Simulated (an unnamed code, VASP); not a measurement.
# H23C21 (amorphous polystyrene at 500 K): VASP beside the unnamed code

One calculation is typed for both programs; each brings its own data sets. How far apart do they land? The cell is taken from a series of runs on this material, whose earlier steps may have relaxed, scaled, displaced or heated it; both programs get it as it stands.

Main program and level: unnamed code; plane waves, with VASP 6.6.1 beside it; RPBE with D3(BJ).

## Step 1: Starting point

The cell holds 176 atoms: 84 C and 92 H. Its edges and angles: a = 12.719 Å, b = 12.719 Å, c = 12.719 Å, α = 90.0°, β = 90.0°, γ = 90.0°. As first built, before any earlier steps moved the atoms or strained the cell (in the runner's words): 2 polystyrene chains of 5 units placed at random, at 0.889 g/cm^3; overlaps pushed apart, then 20 ps at 800 K with MMFF94 bonds, angles, torsions, charges and radii (Halgren, J. Comput. Chem. 17, 490 (1996)) in harmonic and 12-6 forms; charges of ions scaled by 0.8. Snapshot after 30 ps at 500 K and fixed volume.

## Step 2: unnamed code: single point, RPBE with D3(BJ)

The unnamed code runs on its default PAW (the set named soft_2) files.

With cell and atoms fixed, the geometry can't cause a difference; cores, projectors, grids and the points listed under the comparison can.

input.yaml reads:

```yaml
crystal:
  lattice:
    - [12.71935, 0.0, 0.0]
    - [0.0, 12.71935, 0.0]
    - [0.0, 0.0, 12.71935]
  atoms:
    - { symbol: C, position: [0.36402, 0.97572, 0.80171] }
    - { symbol: C, position: [0.31511, 0.88605, 0.86511] }
    - { symbol: C, position: [0.33226, 0.89842, 0.98429] }
    - { symbol: C, position: [0.28131, 0.99742, 0.02584] }
    - { symbol: C, position: [0.34239, 0.07756, 0.0708] }
    - { symbol: C, position: [0.29581, 0.16876, 0.11045] }
    - { symbol: C, position: [0.18638, 0.18096, 0.10603] }
    - { symbol: C, position: [0.12433, 0.1017, 0.06146] }
    - { symbol: C, position: [0.17149, 0.01093, 0.02165] }
    - { symbol: C, position: [0.29211, 0.80199, 0.04631] }
    - { symbol: C, position: [0.35836, 0.7024, 0.03196] }
    - { symbol: C, position: [0.47258, 0.7144, 0.06297] }
    - { symbol: C, position: [0.54811, 0.65035, 0.0136] }
    - { symbol: C, position: [0.65372, 0.65445, 0.04252] }
    - { symbol: C, position: [0.68658, 0.72357, 0.12171] }
    - { symbol: C, position: [0.6124, 0.78817, 0.17115] }
    - { symbol: C, position: [0.50656, 0.78365, 0.14206] }
    - { symbol: C, position: [0.31018, 0.60615, 0.09031] }
    - { symbol: C, position: [0.29729, 0.62435, 0.21067] }
    - { symbol: C, position: [0.33451, 0.52878, 0.27063] }
    - { symbol: C, position: [0.27295, 0.43741, 0.28011] }
    - { symbol: C, position: [0.3103, 0.34967, 0.33436] }
    - { symbol: C, position: [0.41056, 0.35147, 0.38002] }
    - { symbol: C, position: [0.47321, 0.44146, 0.37027] }
    - { symbol: C, position: [0.43563, 0.52882, 0.31568] }
    - { symbol: C, position: [0.18425, 0.6595, 0.23703] }
    - { symbol: C, position: [0.17666, 0.73055, 0.33529] }
    - { symbol: C, position: [0.06768, 0.77789, 0.34006] }
    - { symbol: C, position: [0.05154, 0.88211, 0.30685] }
    - { symbol: C, position: [0.95136, 0.92699, 0.30831] }
[... 140 atom lines left out ...]
    - { symbol: H, position: [0.7696, 0.19624, 0.84298] }
    - { symbol: H, position: [0.94244, 0.26914, 0.90352] }
    - { symbol: H, position: [0.96237, 0.33414, 0.08533] }
    - { symbol: H, position: [0.67058, 0.43627, 0.24379] }
    - { symbol: H, position: [0.7806, 0.50515, 0.19306] }
    - { symbol: H, position: [0.76955, 0.48402, 0.33038] }
kpoints:
  mp_grid: { grid: [1, 1, 1] }
hamiltonian:
  xc: rpbe
  dispersion: d3bj
scf:
  occupations: { method: fixed }
output:
  forces: true
  stress: true
  populations: true
  dos:
    method: { smearing: { sigma: 0.15 } }
    de: 0.1
    projected: { site_lists: { C: [C], H: [H] } }
  eigenvalues: true
```

Launch:

```
$ dft run input.yaml --threads 4 --pin off --max-ram 8192MiB --backend cpu --events-out ev --progress --plain --runs-dir out
```

Numbers of over 12 decimals in the logs are rounded to 6 here.

What it wrote:

```text
Engine: dft, aarch64-unknown-linux-gnu
Pseudopotentials: kind: paw
Pseudopotential: C, paw, valence charge 4, recommended cutoff 420 eV (normal), C.paw
Pseudopotential: H, paw, valence charge 1, recommended cutoff 420 eV (normal), H.paw
Functional definition: RPBE
  parameter kappa = 0.804
  parameter beta = 0.066725
  exchange = rpbe_x(kappa = kappa, mu = beta*pi^2/3)
  correlation = pbe_c(beta = beta)
Crystal: 176 atoms, lattice volume = 2057.760 Å³
Basis set: ecut = 420 eV, 40243 PW (Γ), exchange–correlation on 180×180×180 points (8 copies of the dense FFT grid, shifted against one another)
Bands: 390, of which v1, the nominal top of the filled ones, is band 214 counted from 1 (213 counted from 0)
Symmetry: 1 space group operations
Space group: P1 (ITA 1), of the structure as read, at distance tolerance 1.3e-4 Å
k-points: 1
Non-local potential: C, projectors of the file, l = 0: 2, l = 1: 2, l = 2: 1
Non-local potential: H, projectors of the file, l = 0: 2, l = 1: 1
PAW form: soft (Blöchl's): semilocal exchange-correlation on the pseudo side does not see the compensation charge
PAW frozen core: C, regenerated for the run's functional, and the local potential with it (the file was generated under x = pbe(κ = 0.804, μ = 0.219515), c = pbe(β = 0.066725))
PAW one-centre angular grid: C, 110 points (default); XC on 64 Gauss nodes
PAW one-centre angular grid: H, 110 points (default); XC on 64 Gauss nodes
Initial density: superposition of atomic densities (neutral atoms: chi_scale 0, normalization atom), corrected by the library's trained network
Initial wavefunctions: pseudopotential atomic-orbital guess
Functional: x = rpbe, c = pbe(β = 0.066725)
SCF iter   1: F=—  HF=-22704.555912 eV  |F-HF|=—  |Δ(HF+E_count)|=         —  Δρ=4.79e-3  dr2=4.19e-1  ethr=1.77e-3  ⟨swp⟩=5.0  Hψ=1367  notcnv=0  defer=172
preconditioner: auto → Resta (q_TF=auto, 2.100 Å⁻¹)  ε∞=2.3  [insulator: Δε(μ)=4.323 eV  Ē_g=15.017 eV  n_scr=340 (ndim 8)  ℏωp=16.9 eV  f_vac=0.291  ε∞_Penn≈2.3]
SCF iter   2: F=—  HF=-22704.540503 eV  |F-HF|=—  |Δ(HF+E_count)|=   1.54e-2  Δρ=2.33e-3  dr2=9.95e-2  ethr=9.80e-5  ⟨swp⟩=3.0  Hψ=665  notcnv=0  defer=174
SCF iter   3: F=—  HF=-22704.543961 eV  |F-HF|=—  |Δ(HF+E_count)|=   3.46e-3  Δρ=7.54e-4  dr2=1.58e-2  ethr=2.32e-5  ⟨swp⟩=3.0  Hψ=367  notcnv=0  defer=174
SCF iter   4: F=—  HF=-22704.536392 eV  |F-HF|=—  |Δ(HF+E_count)|=   7.57e-3  Δρ=2.30e-4  dr2=1.45e-3  ethr=3.70e-6  ⟨swp⟩=3.0  Hψ=423  notcnv=0  defer=174
SCF iter   5: F=—  HF=-22704.534555 eV  |F-HF|=—  |Δ(HF+E_count)|=   1.84e-3  Δρ=8.69e-5  dr2=2.04e-4  ethr=3.38e-7  ⟨swp⟩=2.0  Hψ=424  notcnv=0  defer=174
SCF iter   6: F=—  HF=-22704.534050 eV  |F-HF|=—  |Δ(HF+E_count)|=   5.04e-4  Δρ=2.16e-5  dr2=1.76e-5  ethr=4.76e-8  ⟨swp⟩=2.0  Hψ=397  notcnv=0  defer=174
SCF iter   7: F=—  HF=-22704.534113 eV  |F-HF|=—  |Δ(HF+E_count)|=   6.22e-5  Δρ=1.08e-5  dr2=4.24e-6  ethr=4.11e-9  ⟨swp⟩=2.0  Hψ=599  notcnv=0  defer=174
SCF iter   8: F=—  HF=-22704.534111 eV  |F-HF|=—  |Δ(HF+E_count)|=   1.93e-6  Δρ=3.16e-6  dr2=3.30e-7  ethr=9.90e-10  ⟨swp⟩=2.0  Hψ=419  notcnv=0  defer=174
SCF iter   9: F=-22704.534110 eV  HF=-22704.534111 eV  |F-HF|=7.97e-8  |Δ(HF+E_count)|=   1.50e-7  Δρ=1.35e-6  dr2=6.03e-8  ethr=2.34e-11  ⟨swp⟩=21.0  Hψ=3038  notcnv=0
SCF 1 converged in 9 iterations: F = -22704.534110 eV  dr2 = 6.03e-8
  greatest PAW one-centre occupation: 0.681 electrons in one spin orbital (limit 2), on the C atom at site 100 (counted from 0), in its partial waves of l = 0
SCF converged after 9 iterations
Free energy (F): -22704.534110 eV
Harris-Foulkes:  -22704.534111 eV  (|F-HF|=7.97e-8)
Internal energy: -22704.534110 eV  (E = F + TS)
E sigma→0 (E₀):  -22704.534110 eV
Fermi energy:    -1.072482 eV
--- Per-component energies (eV) ---
  E_band       = -3143.478881
  E_kinetic    = 8899.701492
  E_local      = -32502.558918  (includes V_loc(G=0)·N_el)
  E_nonlocal   = 2396.047375
  E_hartree    = 12367.845028
  E_xc         = -4888.950732
  E_vxc        = -6073.513656  (∫ρ·V_xc dr)
  E_paw        = -8490.753799  (= ΣΔE_a)
  E_vpaw       = -598.714652  (= ΣTr[D̂ρ^β])
  E_aug_tail   = -0.128071  (compensation charges beyond the density's cutoff)
  E_ewald      = -452.706846
  E_disp       = -31.785229  (pairwise vdW)
  E_core_change = -1.244411  (= ΣΔE_core)
  E_smearing   = -0.000000  (= −TS)
  E_closure    = 0.000000  (closes the sum)
  Σ components = -22704.534110   (vs F -22704.534110, Δ=0.00e0)
--- Forces (eV/Å), atoms counted from 1 ---
  atom   1  C     -0.01108336    -0.01750992    -0.02257592
  atom   2  C      0.05381865    -0.00570638     0.03727922
  atom   3  C     -0.05409210    -0.09061292     0.01078091
  atom   4  C     -0.14305661     0.09977089     0.03647764
  atom   5  C     -0.06985503    -0.08749457    -0.07232708
  atom   6  C     -0.16891884     0.08418240     0.01120199
[...]
atom 164  H     -0.00816101    -0.00660370     0.00331624
  atom 165  H      0.01018274     0.00437624    -0.00317362
  atom 166  H      0.00574349     0.00337758     0.00665019
  atom 167  H      0.00363931     0.00266436    -0.01200052
  atom 168  H     -0.00151756     0.00212564     0.00805294
  atom 169  H      0.00134027     0.00396614     0.00662627
  atom 170  H     -0.00017135    -0.00221980    -0.00667112
  atom 171  H      0.00072746     0.00526460     0.00695344
  atom 172  H     -0.00593974    -0.01500169    -0.00155719
  atom 173  H     -0.00183562     0.00165038     0.00617780
  atom 174  H      0.00688802     0.00379058     0.00405891
  atom 175  H     -0.00976588     0.00404177     0.00433943
  atom 176  H     -0.00604197     0.00023454    -0.00145536
  max |Σ_I F_I| component: 6.57e-5 eV/Å
--- Stress (GPa, compression-positive) ---
       -0.492816      -0.007110       0.045789
       -0.007110      -0.279079       0.000939
        0.045789       0.000938      -0.269855
  P = ⅓ Tr σ = -0.3473 GPa (-3.473 kbar)
--- Band table (eV) ---
  k-point 0: bands = [... 210 lower, -1.2292, -1.2083, -1.0882, -1.0725, 3.2077, 3.2499, 3.2810, 3.3281, ... 172 higher]
--- Löwdin populations: 176 sites ---
  site symbol       q [e]
     0      C      4.4377
     1      C      4.2483
     2      C      4.0956
     3      C      3.9508
     4      C      4.1412
     5      C      4.1227
     6      C      4.1351
     7      C      4.1236
     8      C      4.1390
     9      C      4.2626
    10      C      4.0975
    11      C      3.9580
    12      C      4.1302
    13      C      4.1201
    14      C      4.1314
    15      C      4.1237
    16      C      4.1487
    17      C      4.2584
    18      C      4.1027
    19      C      3.9468
    20      C      4.1471
    21      C      4.1220
    22      C      4.1357
    23      C      4.1213
[...]
168      H      0.8108
   169      H      0.8038
   170      H      0.7997
   171      H      0.8128
   172      H      0.8182
   173      H      0.8150
   174      H      0.8092
   175      H      0.8304
  spilling = 0.012491 (of n_electrons = 428.000000)
```

Elapsed: 30 s, on 4 threads of Arm Neoverse V2, shared host; peak memory 2.4 GiB.

Reading the cycles: dr2 is the Hartree energy of the density residual (eV), the measure of convergence; HF is the Harris–Foulkes estimate of the energy, which meets the free energy F at convergence.

## Step 3: VASP: single point, RPBE with D3(BJ)

The same cell, functional and mesh now go to VASP, with its own data sets.

Lines of VASP's logs that name or quote its potential files are left out.

INCAR reads:

```
SYSTEM = H23C21
PREC = Accurate
ENCUT = 600
EDIFF = 1E-06
NELM = 120
ISMEAR = 0
SIGMA = 0.01
LREAL = Auto
ALGO = Normal
GGA = RP
IVDW = 12
NBANDS = 337
LORBIT = 11
LWAVE = .FALSE.
LCHARG = .FALSE.
ISIF = 2
LASPH = .TRUE.
GGA_COMPAT = .FALSE.
EFERMI = MIDGAP
```

POSCAR reads:

```
H23C21
1.0
   12.7193500000      0.0000000000      0.0000000000
    0.0000000000     12.7193500000      0.0000000000
    0.0000000000      0.0000000000     12.7193500000
C H
84 92
Direct
    0.3640200000      0.9757200000      0.8017100000
    0.3151100000      0.8860500000      0.8651100000
    0.3322600000      0.8984200000      0.9842900000
    0.2813100000      0.9974200000      0.0258400000
    0.3423900000      0.0775600000      0.0708000000
    0.2958100000      0.1687600000      0.1104500000
    0.1863800000      0.1809600000      0.1060300000
    0.1243300000      0.1017000000      0.0614600000
    0.1714900000      0.0109300000      0.0216500000
    0.2921100000      0.8019900000      0.0463100000
    0.3583600000      0.7024000000      0.0319600000
    0.4725800000      0.7144000000      0.0629700000
    0.5481100000      0.6503500000      0.0136000000
    0.6537200000      0.6544500000      0.0425200000
    0.6865800000      0.7235700000      0.1217100000
    0.6124000000      0.7881700000      0.1711500000
    0.5065600000      0.7836500000      0.1420600000
    0.3101800000      0.6061500000      0.0903100000
    0.2972900000      0.6243500000      0.2106700000
    0.3345100000      0.5287800000      0.2706300000
    0.2729500000      0.4374100000      0.2801100000
    0.3103000000      0.3496700000      0.3343600000
    0.4105600000      0.3514700000      0.3800200000
    0.4732100000      0.4414600000      0.3702700000
    0.4356300000      0.5288200000      0.3156800000
    0.1842500000      0.6595000000      0.2370300000
    0.1766600000      0.7305500000      0.3352900000
    0.0676800000      0.7778900000      0.3400600000
    0.0515400000      0.8821100000      0.3068500000
    0.9513600000      0.9269900000      0.3083100000
[... 140 atom lines left out ...]
    0.7696000000      0.1962400000      0.8429800000
    0.9424400000      0.2691400000      0.9035200000
    0.9623700000      0.3341400000      0.0853300000
    0.6705800000      0.4362700000      0.2437900000
    0.7806000000      0.5051500000      0.1930600000
    0.7695500000      0.4840200000      0.3303800000
```

KPOINTS reads:

```
Automatic mesh
0
Gamma
1 1 1
0 0 0
```

PAW data sets: C and H (PBE family, release 64).

Launch:

```
$ export OMP_NUM_THREADS=3
$ mpirun -np 1 vasp_gam
```

What it wrote:

```text
[banner, memory and clock lines left out]
running    1 mpi-ranks, on    1 nodes
[...]
Offloading initialized ...    1 GPUs detected
[...]
|                                                                             |
|               ----> ADVICE to this user running VASP <----                  |
|                                                                             |
|     You enforced a specific xc type in the INCAR file but a different       |
|     [... a line on the potential file left out ...]
|     I HOPE YOU KNOW WHAT YOU ARE DOING!                                     |
|                                                                             |

 LDA part: xc-table for (Slater+PW92), standard interpolation
 POSCAR, INCAR and KPOINTS ok, starting setup
[...]
entering main loop
       N       E                     dE             d eps       ncg     rms          rms(c)
DAV:   1     0.316448956886E+04    0.31645E+04   -0.22603E+05   682   0.128E+03
DAV:   2    -0.748569853147E+03   -0.39131E+04   -0.37046E+04   867   0.278E+02
DAV:   3    -0.115682737652E+04   -0.40826E+03   -0.40437E+03   852   0.906E+01
DAV:   4    -0.116884367656E+04   -0.12016E+02   -0.11976E+02   860   0.178E+01
[...]
DAV:  18    -0.107070742004E+04    0.21011E-05   -0.27409E-06   684   0.442E-03    0.159E-03
DAV:  19    -0.107070741901E+04    0.10336E-05   -0.10515E-06   540   0.277E-03    0.847E-04
DAV:  20    -0.107070741885E+04    0.16027E-06   -0.39300E-07   540   0.186E-03
   1 F= -.11024914E+04 E0= -.11024914E+04  d E =0.000000E+00
```

OUTCAR, selected parts (step 3):

```text
  FREE ENERGIE OF THE ION-ELECTRON SYSTEM (eV)
  ---------------------------------------------------
  free  energy   TOTEN  =     -1102.4914312113 eV

  energy  without entropy=    -1102.4914312113  energy(sigma->0) =    -1102.49143121
```

The run ends at a pressure of -0.41 GPa, with forces up to 0.27 eV/Å.

## Step 4: Side by side

Known differences besides the potentials themselves: fixed occupations in the unnamed code, narrow Gaussian smearing in VASP; the cutoff is 420 eV in the unnamed code and 600 eV in VASP (PREC = Accurate, projectors in real space); the unnamed code makes its cores anew for this functional, VASP keeps those of its PBE data sets. Total energies have different zeros and are not compared.

The two programs side by side:

```
              quantity  unnamed  VASP  difference
        pressure (GPa)   -0.35  -0.41       +0.06
gap on the k mesh (eV)   4.280  4.277      +0.003
```

Forces on 10 of the 176 atoms, those with the largest forces and the largest differences (eV/Å; atoms numbered as in POSCAR):

```
atom         unnamed x, y, z            VASP x, y, z
 C11  -0.148, -0.219, -0.054  -0.147, -0.217, -0.048
 C19  -0.081, -0.070, -0.225  -0.085, -0.074, -0.226
 C31   -0.016, -0.089, 0.032   -0.049, -0.074, 0.033
 C47   0.147, -0.156, -0.102   0.121, -0.173, -0.089
 C48    0.154, 0.169, -0.078    0.131, 0.185, -0.059
 C51   -0.162, -0.177, 0.085   -0.142, -0.194, 0.068
 C65   -0.045, 0.019, -0.028   -0.014, 0.011, -0.014
 C72   -0.195, -0.001, 0.137   -0.183, -0.034, 0.138
 C73    0.066, 0.017, -0.050   0.051, -0.006, -0.028
 C75   0.201, -0.028, -0.153    0.190, 0.003, -0.154
```

The forces differ by 13 meV/Å r.m.s., which is 21.4 % of the r.m.s. force of 0.062 eV/Å (both taken over all components). A gap on the mesh is an upper bound, since the band edges may lie between its points.

## Step 5: What came out

| Item | Value |
| --- | --- |
| r.m.s. force difference (single point, RPBE with D3(BJ)) | 13 meV/Å |

**Reading.** The r.m.s. force difference is 13 meV/Å (single point, RPBE with D3(BJ)), beyond the 12 meV/Å picked in this series as the mark of a large difference. What causes the difference of the single point, RPBE with D3(BJ) pair stays open here. Such differences can come from data sets, numerical settings and the points named under the comparisons, not from the functional's error against experiment.

[Lines on the potential files, build, host, timing and source positions are cut from VASP's logs without a mark.]

[Logs are printed without paths, hosts, clocks, repeated set-up lines and the standing remarks that a program may print on its own settings, such as how far it seeks lower states.]

[Hosts, paths, dates, database ids (printed as entryN), source tags and the programs' standing remarks are cut or masked in the printed files.]

[VASP runs that did not converge can be left out without a line of their own.]

[The MMFF94 radii named for the starting cell were scaled by 0.96; in molecules described by MMFF94, hydrogen bound to N, O or S took a small fixed 12-6 site in their place.]
